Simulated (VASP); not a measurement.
# LaTe (Fm-3m) in VASP: a series of runs

One crystal, LaTe, is run at these levels: PBE; tasks: single point.

Program: VASP 6.6.1. These are calculated values, not measurements. Logs are shortened: lines on timing, memory, paths and dates and some standing lists are left out, and cuts for length are marked.

### 1 Starting point

It takes space group Fm-3m (No. 225, cubic). Conventional cell: a = 6.436 Å, b = 6.436 Å, c = 6.436 Å, α = 90.00°, β = 90.00°, γ = 90.00°. Around La (site symmetry m-3m) lie 6 Te at 3.22 Å. Te (site symmetry m-3m) has 6 La at 3.22 Å as nearest neighbours.

### 2 Single point, PBE (volume scaled by 0.94)

Input file INCAR:

```
SYSTEM = LaTe
PREC = Accurate
ENCUT = 520
EDIFF = 1E-6
ISMEAR = -1
SIGMA = 0.05
LREAL = .FALSE.
LASPH = .TRUE.
NELM = 100
ALGO = Normal
ISIF = 2
LWAVE = .FALSE.
LCHARG = .TRUE.
GGA = PE
LELF = .TRUE.
LVHAR = .TRUE.
NBANDS = 16
```

Input file KPOINTS:

```
regular mesh
0
G
  7 7 7
  0 0 0
```

Input file POSCAR:

```
LaTe
1.0
    0.0000000000      3.1523080978      3.1523080978
    3.1523080978      0.0000000000      3.1523080978
    3.1523080978      3.1523080978      0.0000000000
La Te
1 1
Direct
    0.0000000000      0.0000000000      0.0000000000
    0.5000000000      0.5000000000      0.5000000000
```

Potentials or basis: VASP PAW PBE potentials, release 64 (La, Te).

Run with:

```
cat potpaw_PBE.64/La/POTCAR potpaw_PBE.64/Te/POTCAR > POTCAR
mpirun -np 1 vasp_std > vasp.out
```

OUTCAR:

```text
SYSTEM = LaTe
   PREC = Accurate
   ENCUT = 520
   EDIFF = 1E-6
   ISMEAR = -1
   LREAL = .FALSE.
   LASPH = .TRUE.
   NELM = 100
   ISIF = 2
   GGA = PE

 ion  position               nearest neighbor table
   1  0.000  0.000  0.000-   2 3.15   2 3.15   2 3.15   2 3.15   2 3.15   2 3.15
   2  0.500  0.500  0.500-   1 3.15   1 3.15   1 3.15   1 3.15   1 3.15   1 3.15

  LATTYP: Found a face centered cubic cell.
 ALAT       =     6.3046161956

  Lattice vectors:

 A1 = (   0.0000000000,   3.1523080978,   3.1523080978)
 A2 = (   3.1523080978,   0.0000000000,   3.1523080978)
 A3 = (   3.1523080978,   3.1523080978,   0.0000000000)

Analysis of symmetry for initial positions (statically):
=====================================================================
 Subroutine PRICEL returns:
 Original cell was already a primitive cell.

 Routine SETGRP: Setting up the symmetry group for a
 face centered cubic supercell.

 Subroutine GETGRP returns: Found 48 space group operations
 (whereof 48 operations were pure point group operations)
 out of a pool of 48 trial point group operations.

The static configuration has the point symmetry O_h .

Analysis of symmetry for dynamics (positions and initial velocities):
=====================================================================
 Subroutine PRICEL returns:
 Original cell was already a primitive cell.

 Routine SETGRP: Setting up the symmetry group for a
 face centered cubic supercell.

 Subroutine GETGRP returns: Found 48 space group operations
 (whereof 48 operations were pure point group operations)
 out of a pool of 48 trial point group operations.

The dynamic configuration has the point symmetry O_h .

 Subroutine INISYM returns: Found 48 space group operations
 (whereof 48 operations are pure point group operations),
 and found     1 'primitive' translations

----------------------------------------------------------------------------------------

                                     Primitive cell

  volume of cell :      62.6493

  direct lattice vectors                    reciprocal lattice vectors
     0.000000000  3.152308098  3.152308098    -0.158613938  0.158613938  0.158613938
     3.152308098  0.000000000  3.152308098     0.158613938 -0.158613938  0.158613938
     3.152308098  3.152308098  0.000000000     0.158613938  0.158613938 -0.158613938

  length of vectors
[... 76 lines left out ...]
   NELM   =    100;   NELMIN=  2; NELMDL= -5     # of ELM steps
   EDIFF  = 0.1E-05   stopping-criterion for ELM
   LREAL  =      F    real-space projection
   EDIFFG = 0.1E-04   stopping-criterion for IOM
   NSW    =      0    number of steps for IOM
   IBRION =     -1    ionic relax: 0-MD 1-quasi-New 2-CG
   NFREE  =      0    steps in history (QN), initial steepest desc. (CG)
   ISIF   =      2    stress and relaxation
   ISYM   =      2    0-nonsym 1-usesym 2-fastsym
   POTIM  = 0.5000    time-step for ionic-motion
   TEBEG  =    0.0;   TEEND  =   0.0 temperature during run
   PSTRESS=    0.0 pullay stress
   NELECT =      17.0000    total number of electrons
   NUPDOWN=      -1.0000    fix difference up-down
   EMIN   =  10.00;   EMAX   =-10.00  energy-range for DOS
   EFERMI =   0.00;   METHOD = LEGACY
   ISMEAR =    -1;   SIGMA  =   0.05  broadening in eV -4-tet -1-fermi 0-gaus
   EFERMI_NEDOS =   21; number of points for ismear=-14 and -15
   IALGO  =     38    algorithm
   IMIX   =      4    mixing-type and parameters
     AMIX     =   0.40;   BMIX     =  1.00
     AMIX_MAG =   1.60;   BMIX_MAG =  1.00
  volume/ion in A,a.u.               =      31.32       211.39
  Fermi-wavevector in a.u.,A,eV,Ry     =   1.059870  2.002863 15.283748  1.123324
  Thomas-Fermi vector in A             =   2.195231
   LORBIT       =      0    0 simple, 1 ext, 2 COOP (PROOUT), +10 PAW based schemes
   GGA     = PE    functional components
   LHFCALC =     F    Hartree Fock is set to
   AEXX    =    0.0000 exact exchange contribution
   IVDW    =     0    specifies the selected vdW correction
   LEPSILON=     F    determine dielectric tensor
   LRPA    =     F    only Hartree local field effects (RPA)
 non-spin polarized calculation
  energy-cutoff  :      520.00
  volume of cell :       62.65
 maximum number of plane-waves:      1716
 NGX is ok and might be reduce to    36
   NGX = 17   NGY = 17   NGZ = 17

 number of electron      17.0000000 magnetization

 Free energy of the ion-electron system (eV)
  ---------------------------------------------------
  ext. energy  EPLUGINS =         0.00000000
  ---------------------------------------------------
  free energy    TOTEN  =       -11.12316247 eV

  energy without entropy =      -11.11074964  energy(sigma->0) =      -11.11695606

 E-fermi :   9.0593     XC(G=0):  -9.8163

 val. band max:        9.0102384997   @ k =   0.1429   0.0000   0.0000
 cond. band min:       9.0920722487   @ k =   0.4286   0.1429   0.0000
 fundamental gap:      0.0818337490
 Fermi energy:         9.0592676106

 k-point     1 :       0.0000    0.0000    0.0000
  band No.  band energies     occupation
      1     -24.2881      2.00000
      2      -7.9704      2.00000
      3      -7.9704      2.00000
      4      -7.9704      2.00000
      5      -3.4560      2.00000
      6       6.7136      2.00000
[... 357 lines left out ...]
      3      -8.2456      2.00000
      4      -8.1082      2.00000
      5      -2.6943      2.00000
      6       4.7750      2.00000
[... 8 lines left out ...]
     15      10.7050      0.00000
     16      11.1117      0.00000

------------------------ aborting loop because EDIFF is reached ----------------------------------------

  FORCE on cell =-STRESS in cart. coord.  units (eV):
  Direction    XX          YY          ZZ          XY          YZ          ZX
  --------------------------------------------------------------------------------------
  -------------------------------------------------------------------------------------
  Total        2.2022451      2.2022451      2.2022451      0.0000000     -0.0000000     -0.0000000
  in kB       56.3196902     56.3196902     56.3196902      0.0000000     -0.0000000     -0.0000000
  external PRESSURE =      56.3196902 kB  Pullay stress =       0.0000000 kB

 VOLUME and BASIS-vectors are now :
 -----------------------------------------------------------------------------
  energy-cutoff  :      520.00
  volume of cell :       62.65
      direct lattice vectors                 reciprocal lattice vectors
     0.000000000  3.152308098  3.152308098    -0.158613938  0.158613938  0.158613938
     3.152308098  0.000000000  3.152308098     0.158613938 -0.158613938  0.158613938
     3.152308098  3.152308098  0.000000000     0.158613938  0.158613938 -0.158613938

 POSITION                                       TOTAL-FORCE (eV/Angst)
 -----------------------------------------------------------------------------------
      0.00000      0.00000      0.00000        -0.000000     -0.000000      0.000000
      3.15231      3.15231      3.15231         0.000000      0.000000     -0.000000
 -----------------------------------------------------------------------------------
    total drift:                                0.000000      0.000000      0.000000

  FREE ENERGIE OF THE ION-ELECTRON SYSTEM (eV)
  ---------------------------------------------------
  free  energy   TOTEN  =       -11.1231624705 eV

  energy  without entropy=      -11.1107496443  energy(sigma->0) =      -11.11695606
```

OSZICAR:

```text
N       E                     dE             d eps       ncg     rms          rms(c)
DAV:   1     0.137152865143E+03    0.13715E+03   -0.58711E+03   640   0.129E+03
DAV:   2     0.467509886827E+01   -0.13248E+03   -0.11892E+03   808   0.194E+02
DAV:   3    -0.103177067359E+02   -0.14993E+02   -0.14550E+02   880   0.965E+01
DAV:   4    -0.111251824507E+02   -0.80748E+00   -0.80341E+00  1144   0.191E+01
DAV:   5    -0.111537566789E+02   -0.28574E-01   -0.28560E-01   816   0.307E+00    0.410E+00
DAV:   6    -0.111128930706E+02    0.40864E-01   -0.14087E-01  1136   0.362E+00    0.267E+00
DAV:   7    -0.111186469097E+02   -0.57538E-02   -0.72087E-02   944   0.198E+00    0.802E-01
DAV:   8    -0.111233217516E+02   -0.46748E-02   -0.16073E-02  1216   0.951E-01    0.218E-01
DAV:   9    -0.111232004899E+02    0.12126E-03   -0.19807E-03  1064   0.356E-01    0.898E-02
DAV:  10    -0.111231669819E+02    0.33508E-04   -0.12961E-04  1048   0.987E-02    0.337E-02
DAV:  11    -0.111231640201E+02    0.29618E-05   -0.44522E-05  1024   0.445E-02    0.122E-02
DAV:  12    -0.111231624142E+02    0.16059E-05   -0.93629E-06  1024   0.328E-02    0.228E-03
DAV:  13    -0.111231624705E+02   -0.56260E-07   -0.32287E-07   544   0.598E-03
   1 F= -.11123162E+02 E0= -.11116956E+02  d E =-.124128E-01
```

stdout:

```text
POSCAR found type information on POSCAR LaTe
 POSCAR found :  2 types and       2 ions
 scaLAPACK will be used
 LDA part: xc-table for (Slater+PW92), standard interpolation
 POSCAR, INCAR and KPOINTS ok, starting setup
 FFT: planning ... GRIDC
 FFT: planning ... GRID_SOFT
 FFT: planning ... GRID
 WAVECAR not read
 entering main loop
```

Run time: 27 s. Hardware: 1 thread of Intel Xeon Platinum 8488C (Sapphire Rapids), shared host; peak memory 0.21 GiB.

Results:

```yaml
Free_energy: -11.1232 eV
Pressure: 5.6 GPa
Band_gap_on_the_k_mesh: none (metal or under the smearing width)
```

Levels at points of the mesh, in eV from the Fermi level:
| k point | band 7 | band 8 | band 9 | band 10 | band 11 | band 12 |
| --- | --- | --- | --- | --- | --- | --- |
| (0.00, 0.00, 0.00) | -2.35 | -2.35 | -0.11 | -0.11 | -0.11 | 0.63 |

### 3 Single point, PBE (volume scaled by 0.98)

Input file INCAR:

```
PREC = Accurate
ENCUT = 520
EDIFF = 1E-6
ISMEAR = -1
SIGMA = 0.05
LREAL = False
LASPH = True
NELM = 100
ALGO = Fast
ISIF = 2
LWAVE = False
LCHARG = True
GGA = PE
LELF = True
LVHAR = True
NBANDS = 16
```

Input file KPOINTS:

```
Automatic mesh
0
Gamma
  7 7 7
```

Input file POSCAR:

```
LaTe
1.0
    0.0000000000      3.1964020338      3.1964020338
    3.1964020338      0.0000000000      3.1964020338
    3.1964020338      3.1964020338      0.0000000000
La Te
1 1
Direct
    0.0000000000      0.0000000000      0.0000000000
    0.5000000000      0.5000000000      0.5000000000
```

Potentials or basis: VASP PAW PBE potentials, release 64 (La, Te).

Run with:

```
cat potpaw_PBE.64/La/POTCAR potpaw_PBE.64/Te/POTCAR > POTCAR
mpirun -np 1 vasp_std > vasp.out
```

OUTCAR:

```text
PREC = Accurate
   ENCUT = 520
   EDIFF = 1E-6
   ISMEAR = -1
   LREAL = False
   LASPH = True
   NELM = 100
   ISIF = 2
   GGA = PE

 ion  position               nearest neighbor table
   1  0.000  0.000  0.000-   2 3.20   2 3.20   2 3.20   2 3.20   2 3.20   2 3.20
   2  0.500  0.500  0.500-   1 3.20   1 3.20   1 3.20   1 3.20   1 3.20   1 3.20

  LATTYP: Found a face centered cubic cell.
 ALAT       =     6.3928040676

  Lattice vectors:

[... 561 lines left out ...]

------------------------ aborting loop because EDIFF is reached ----------------------------------------

  FORCE on cell =-STRESS in cart. coord.  units (eV):
  Direction    XX          YY          ZZ          XY          YZ          ZX
  --------------------------------------------------------------------------------------
  -------------------------------------------------------------------------------------
  Total        1.0685744      1.0685744      1.0685744     -0.0000000     -0.0000000      0.0000000
  in kB       26.2120592     26.2120592     26.2120592     -0.0000000     -0.0000000      0.0000000
  external PRESSURE =      26.2120592 kB  Pullay stress =       0.0000000 kB

 VOLUME and BASIS-vectors are now :
 -----------------------------------------------------------------------------
  energy-cutoff  :      520.00
  volume of cell :       65.32
      direct lattice vectors                 reciprocal lattice vectors
     0.000000000  3.196402034  3.196402034    -0.156425880  0.156425880  0.156425880
     3.196402034  0.000000000  3.196402034     0.156425880 -0.156425880  0.156425880
     3.196402034  3.196402034  0.000000000     0.156425880  0.156425880 -0.156425880

 POSITION                                       TOTAL-FORCE (eV/Angst)
 -----------------------------------------------------------------------------------
      0.00000      0.00000      0.00000         0.000000      0.000000      0.000000
      3.19640      3.19640      3.19640         0.000000      0.000000     -0.000000
 -----------------------------------------------------------------------------------
    total drift:                                0.000000      0.000000      0.000000

  FREE ENERGIE OF THE ION-ELECTRON SYSTEM (eV)
  ---------------------------------------------------
  free  energy   TOTEN  =       -11.1909388244 eV

  energy  without entropy=      -11.1777205382  energy(sigma->0) =      -11.18432968
```

Run time: 60 s. Hardware: 1 thread of Intel Xeon Platinum 8488C (Sapphire Rapids), shared host; peak memory 0.23 GiB.

What came out:

| Quantity | Value |
| --- | --- |
| Free energy | -11.1909 eV |
| Pressure | 2.6 GPa |
| Band gap on the k mesh | none (metal or under the smearing width) |

### 4 Single point, PBE

Input file INCAR:

```
PREC     = Accurate       # precision mode
ENCUT    = 520            # plane-wave cutoff, eV
EDIFF    = 1E-7           # SCF threshold, eV
ISMEAR   = -1             # smearing method
SIGMA    = 0.04           # smearing width, eV
LREAL    = F              # projectors in reciprocal space
LASPH    = T              # aspherical terms in the spheres
NELM     = 80             # most SCF steps
ALGO     = Normal         # electronic algorithm
ISIF     = 2              # what is computed and relaxed
LWAVE    = F              # write WAVECAR
LCHARG   = F              # write CHGCAR
GGA      = PE             # functional
NBANDS   = 16             # bands
```

Input file KPOINTS:

```
regular mesh
0
Gamma
  4 4 4
```

Input file POSCAR:

```
LaTe
1.0
    0.0000000000      3.2180000000      3.2180000000
    3.2180000000      0.0000000000      3.2180000000
    3.2180000000      3.2180000000      0.0000000000
La Te
1 1
Direct
    0.0000000000      0.0000000000      0.0000000000
    0.5000000000      0.5000000000      0.5000000000
```

Run with:

```
cat potpaw_PBE.64/La/POTCAR potpaw_PBE.64/Te/POTCAR > POTCAR
mpirun -np 1 vasp_std > vasp.out
```

Wall time 32 s (1 thread of AMD EPYC 7R43 (Zen 3), shared host); peak memory 0.17 GiB.

It converged, with:

```yaml
Free_energy: -11.2201 eV
Pressure: 1.3 GPa
Band_gap_on_the_k_mesh: none (metal or under the smearing width)
```

Levels at points of the mesh, in eV from the Fermi level:
```tsv
k point	band 4	band 5	band 6	band 7	band 8	band 9	band 10	band 11	band 12	band 13
(0.00, 0.00, 0.00)	-16.98	-12.15	-2.14	-2.14	-2.14	0.16	0.16	0.16	0.81	0.81
(0.50, 0.00, 0.00)	-16.99	-11.05	-5.08	-3.73	-3.73	0.96	1.33	1.33	1.55	1.55
(0.50, 0.50, 0.00)	-17.09	-11.80	-3.50	-2.56	-2.56	-1.44	1.43	1.43	1.51	1.51
```

Caveat: the k mesh is coarse (spacing up to 0.42 Å⁻¹), so the values aren't converged. The run has no spin-orbit coupling, so splittings on La, Te are missing.

### 5 The runs side by side

```csv
cell,k mesh,smearing,mesh quality,gap on the mesh (eV),pressure (GPa)
volume scaled by 0.94,7 × 7 × 7,fermi-dirac 0.05 eV,not flagged,none,5.6
volume scaled by 0.98,7 × 7 × 7,fermi-dirac 0.05 eV,not flagged,none,2.6
as given,4 × 4 × 4,fermi-dirac 0.04 eV,coarse,none,1.3
```

Alike in all rows: task single point; level PBE; potentials or basis VASP PAW PBE potentials, release 64 (La, Te); no spin polarisation; cutoff (eV) 520.

Caveats: some runs use coarse meshes.

Total energies depend on the potentials used, so only differences within one code and one set of settings carry meaning.
